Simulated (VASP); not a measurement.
# Nb (Fm-3m) in VASP: notebook

One crystal, Nb, is run at these levels: PBE; tasks: single point, relaxation of cell and atoms.

Everything below comes from runs of VASP 6.6.1. Logs are shortened: lines on timing, memory, paths and dates and some standing lists are left out, and cuts for length are marked.

## 1. The cell of the first run

It takes space group Fm-3m (No. 225, cubic). The conventional cell has a = 4.218 Å, b = 4.218 Å, c = 4.218 Å, α = 90.00°, β = 90.00°, γ = 90.00°. Nb (site symmetry m-3m) has 12 Nb at 2.98 Å as nearest neighbours.

This isn't the form of Nb at room conditions, which is bcc.

## 2. Single point, PBE (relaxed under DFT PBE, scalar-relativistic, plane waves, PAW)

Input file INCAR:

```
SYSTEM = Nb
ALGO = Normal
EDIFF = 1E-6
ENCUT = 520
GGA = PE
ISIF = 2
ISMEAR = 1
LASPH = .TRUE.
LCHARG = .FALSE.
LREAL = .FALSE.
LWAVE = .FALSE.
NBANDS = 12
NELM = 80
PREC = Accurate
SIGMA = 0.15
```

Input file KPOINTS:

```
k-points
0
G
  16 16 16
  0 0 0
```

Input file POSCAR:

```
Nb
1.0
    0.0000000000      2.1092045541      2.1092045541
    2.1092045541      0.0000000000      2.1092045541
    2.1092045541      2.1092045541      0.0000000000
Nb
1
Direct
    0.0000000000      0.0000000000      0.0000000000
```

Potentials or basis: VASP PAW PBE potentials, release 64 (Nb_sv).

Run with:

```sh
cat potpaw_PBE.64/Nb_sv/POTCAR > POTCAR
mpirun -np 1 vasp_std > vasp.out
```

OUTCAR:

```text
SYSTEM = Nb
   EDIFF = 1E-6
   ENCUT = 520
   GGA = PE
   ISIF = 2
   ISMEAR = 1
   LASPH = .TRUE.
   LREAL = .FALSE.
   NELM = 80
   PREC = Accurate

 ion  position               nearest neighbor table
   1  0.000  0.000  0.000-

  LATTYP: Found a face centered cubic cell.
 ALAT       =     4.2184091082

  Lattice vectors:

 A1 = (   0.0000000000,   2.1092045541,   2.1092045541)
 A2 = (   2.1092045541,   0.0000000000,   2.1092045541)
 A3 = (   2.1092045541,   2.1092045541,   0.0000000000)

Analysis of symmetry for initial positions (statically):
=====================================================================
 Subroutine PRICEL returns:
 Original cell was already a primitive cell.

 Routine SETGRP: Setting up the symmetry group for a
 face centered cubic supercell.

 Subroutine GETGRP returns: Found 48 space group operations
 (whereof 48 operations were pure point group operations)
 out of a pool of 48 trial point group operations.

The static configuration has the point symmetry O_h .

Analysis of symmetry for dynamics (positions and initial velocities):
=====================================================================
 Subroutine PRICEL returns:
 Original cell was already a primitive cell.

 Routine SETGRP: Setting up the symmetry group for a
 face centered cubic supercell.

 Subroutine GETGRP returns: Found 48 space group operations
 (whereof 48 operations were pure point group operations)
 out of a pool of 48 trial point group operations.

The dynamic configuration has the point symmetry O_h .

 Subroutine INISYM returns: Found 48 space group operations
 (whereof 48 operations are pure point group operations),
 and found     1 'primitive' translations

----------------------------------------------------------------------------------------

                                     Primitive cell

  volume of cell :      18.7666

  direct lattice vectors                    reciprocal lattice vectors
     0.000000000  2.109204554  2.109204554    -0.237056192  0.237056192  0.237056192
     2.109204554  0.000000000  2.109204554     0.237056192 -0.237056192  0.237056192
     2.109204554  2.109204554  0.000000000     0.237056192  0.237056192 -0.237056192

  length of vectors
     2.982865686  2.982865686  2.982865686     0.410593369  0.410593369  0.410593369

  position of ions in fractional coordinates (direct lattice)
[... 83 lines left out ...]
   ISIF   =      2    stress and relaxation
   ISYM   =      2    0-nonsym 1-usesym 2-fastsym
   POTIM  = 0.5000    time-step for ionic-motion
   TEBEG  =    0.0;   TEEND  =   0.0 temperature during run
   PSTRESS=    0.0 pullay stress
   NELECT =      13.0000    total number of electrons
   NUPDOWN=      -1.0000    fix difference up-down
   EMIN   =  10.00;   EMAX   =-10.00  energy-range for DOS
   EFERMI =   0.00;   METHOD = LEGACY
   ISMEAR =     1;   SIGMA  =   0.15  broadening in eV -4-tet -1-fermi 0-gaus
   EFERMI_NEDOS =   21; number of points for ismear=-14 and -15
   IALGO  =     38    algorithm
   IMIX   =      4    mixing-type and parameters
     AMIX     =   0.40;   BMIX     =  1.00
     AMIX_MAG =   1.60;   BMIX_MAG =  1.00
  volume/ion in A,a.u.               =      18.77       126.64
  Fermi-wavevector in a.u.,A,eV,Ry     =   1.448529  2.737323 28.548245  2.098237
  Thomas-Fermi vector in A             =   2.566360
   LORBIT       =      0    0 simple, 1 ext, 2 COOP (PROOUT), +10 PAW based schemes
   GGA     = PE    functional components
   LHFCALC =     F    Hartree Fock is set to
   AEXX    =    0.0000 exact exchange contribution
   IVDW    =     0    specifies the selected vdW correction
   LEPSILON=     F    determine dielectric tensor
   LRPA    =     F    only Hartree local field effects (RPA)
 non-spin polarized calculation
 Methfessel and Paxton  Order N= 1 SIGMA  =   0.15
  energy-cutoff  :      520.00
  volume of cell :       18.77
 maximum number of plane-waves:       531
 NGX is ok and might be reduce to    24
   NGX = 11   NGY = 11   NGZ = 11

 number of electron      13.0000001 magnetization

 Free energy of the ion-electron system (eV)
  ---------------------------------------------------
  ext. energy  EPLUGINS =         0.00000000
  ---------------------------------------------------
  free energy    TOTEN  =        -9.89283483 eV

  energy without entropy =       -9.89215984  energy(sigma->0) =       -9.89260983

 E-fermi :  10.9573     XC(G=0): -12.2928

 val. band max:       10.9551556341   @ k =   0.0625   0.0000   0.0000
 cond. band min:      10.9593438480   @ k =  -0.4375   0.3750   0.1250
 fundamental gap:      0.0041882140
 Fermi energy:        10.9573101217

 k-point     1 :       0.0000    0.0000    0.0000
  band No.  band energies     occupation
      1     -43.8305      2.00000
      2     -19.2176      2.00000
      3     -19.2176      2.00000
      4     -19.2176      2.00000
      5       4.7407      2.00000
      6      11.0692      0.05037
      7      11.0692      0.05037
      8      11.0692      0.05037
      9      13.6625     -0.00000
     10      13.6625     -0.00000
     11      22.7868      0.00000
     12      27.5645      0.00000
[... 331 lines left out ...]
 k-point    24 :      -0.0625    0.0625    0.0000
  band No.  band energies     occupation
      1     -43.8116      2.00000
      2     -19.3332      2.00000
      3     -19.2511      2.00000
      4     -19.2253      2.00000
      5       5.1228      2.00000
      6      10.7635      2.06965
      7      11.2316     -0.02673
      8      11.2716     -0.01162
      9      13.3710     -0.00000
     10      13.6650     -0.00000
     11      23.5430      0.00000
     12      26.3748      0.00000

 [... further k-points ...]

------------------------ aborting loop because EDIFF is reached ----------------------------------------

  FORCE on cell =-STRESS in cart. coord.  units (eV):
  Direction    XX          YY          ZZ          XY          YZ          ZX
  --------------------------------------------------------------------------------------
  -------------------------------------------------------------------------------------
  Total       -0.0364434     -0.0364434     -0.0364434      0.0000000     -0.0000000      0.0000000
  in kB       -3.1113102     -3.1113102     -3.1113102      0.0000000     -0.0000000      0.0000000
  external PRESSURE =      -3.1113102 kB  Pullay stress =       0.0000000 kB

 VOLUME and BASIS-vectors are now :
 -----------------------------------------------------------------------------
  energy-cutoff  :      520.00
  volume of cell :       18.77
      direct lattice vectors                 reciprocal lattice vectors
     0.000000000  2.109204554  2.109204554    -0.237056192  0.237056192  0.237056192
     2.109204554  0.000000000  2.109204554     0.237056192 -0.237056192  0.237056192
     2.109204554  2.109204554  0.000000000     0.237056192  0.237056192 -0.237056192

 POSITION                                       TOTAL-FORCE (eV/Angst)
 -----------------------------------------------------------------------------------
      0.00000      0.00000      0.00000        -0.000000      0.000000     -0.000000
 -----------------------------------------------------------------------------------
    total drift:                               -0.000000      0.000000     -0.000000

  FREE ENERGIE OF THE ION-ELECTRON SYSTEM (eV)
  ---------------------------------------------------
  free  energy   TOTEN  =        -9.8928348263 eV

  energy  without entropy=       -9.8921598385  energy(sigma->0) =       -9.89260983
```

OSZICAR:

```text
N       E                     dE             d eps       ncg     rms          rms(c)
DAV:   1     0.115508863404E+03    0.11551E+03   -0.72484E+03  3504   0.108E+03
DAV:   2    -0.546103402468E+01   -0.12097E+03   -0.11655E+03  3752   0.385E+02
DAV:   3    -0.100418503363E+02   -0.45808E+01   -0.43648E+01  4988   0.655E+01
DAV:   4    -0.103483832846E+02   -0.30653E+00   -0.30412E+00  4996   0.152E+01
DAV:   5    -0.103588074343E+02   -0.10424E-01   -0.10422E-01  5084   0.237E+00    0.663E+00
DAV:   6    -0.993926907407E+01    0.41954E+00   -0.66363E-01  5540   0.101E+01    0.235E+00
DAV:   7    -0.988821491353E+01    0.51054E-01   -0.20278E-01  5692   0.557E+00    0.101E+00
DAV:   8    -0.989276594384E+01   -0.45510E-02   -0.13024E-02  4188   0.151E+00    0.380E-02
DAV:   9    -0.989282092007E+01   -0.54976E-04   -0.87099E-04  5896   0.298E-01    0.401E-02
DAV:  10    -0.989283935282E+01   -0.18433E-04   -0.15947E-05  4164   0.559E-02    0.147E-02
DAV:  11    -0.989283492983E+01    0.44230E-05   -0.75122E-06  4464   0.469E-02    0.255E-03
DAV:  12    -0.989283482629E+01    0.10354E-06   -0.38857E-07  2592   0.603E-03
   1 F= -.98928348E+01 E0= -.98926098E+01  d E =-.674988E-03
```

stdout:

```text
POSCAR found type information on POSCAR Nb
 POSCAR found :  1 types and       1 ions
 scaLAPACK will be used
 LDA part: xc-table for (Slater+PW92), standard interpolation
 POSCAR, INCAR and KPOINTS ok, starting setup
 FFT: planning ... GRIDC
 FFT: planning ... GRID_SOFT
 FFT: planning ... GRID
 WAVECAR not read
 entering main loop
```

It took 21 s on 1 thread of Intel Xeon Platinum 8488C (Sapphire Rapids), shared host; peak memory 0.16 GiB.

What came out:

- Free energy: -9.8928 eV
- Pressure: -0.3 GPa
- Band gap on the k mesh: none (metal or under the smearing width)

(Part 1 of 2 ends here.)
